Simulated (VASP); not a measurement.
HgIBr, 18 atoms in the cell. The structure is orthorhombic, space group Cmc2_1 (No. 36). The conventional cell has a = 5.036 Å, b = 7.126 Å, c = 13.226 Å, α = 90.00°, β = 90.00°, γ = 90.00°. Hg (site symmetry m) is surrounded by 1 Br at 2.49 Å and 1 I at 2.64 Å. I (site symmetry m) is surrounded by 1 Hg at 2.64 Å. Around Br (site symmetry m) lie 1 Hg at 2.49 Å. The cell comes from a database or a generator and needn't be the stable form of this composition. The cell isn't the ideal one: the relaxed cell repeated 3 times, on the trajectory's mesh.

| Property | Result |
| --- | --- |
| Program | VASP 6.6.1 |
| Task | single point |
| Functional | PBEsol |
| Potentials or basis | VASP PAW PBE potentials, release 64 (Hg, I, Br) |
| Cutoff | 520 eV |
| k mesh | 2 × 2 × 1, shifted |
| Occupations | gaussian, width 0.1 eV |
| Spin | no spin polarisation |
| Dipole correction | no |
| Further INCAR settings | LREAL = Auto; ALGO = Fast; EDIFF = 1e-06; NBANDS = 93; ISYM = 0 |

Potentials or basis: VASP PAW PBE potentials, release 64 (Hg, I, Br).

The run is started by

```bash
$ cat potpaw_PBE.64/Hg/POTCAR potpaw_PBE.64/I/POTCAR potpaw_PBE.64/Br/POTCAR > POTCAR
$ mpirun -np 1 vasp_std > vasp.out
```

Hardware: 1 thread of Intel(R) Xeon(R) 6975P-C (Granite Rapids), on a shared host.

Task: How long does it take, and how much memory?

Result: Wall time 3.6 min on 1 thread of Intel(R) Xeon(R) 6975P-C (Granite Rapids), with other jobs on the host, peak memory 0.78 GiB. Counts: scf iterations 16, k points 4.
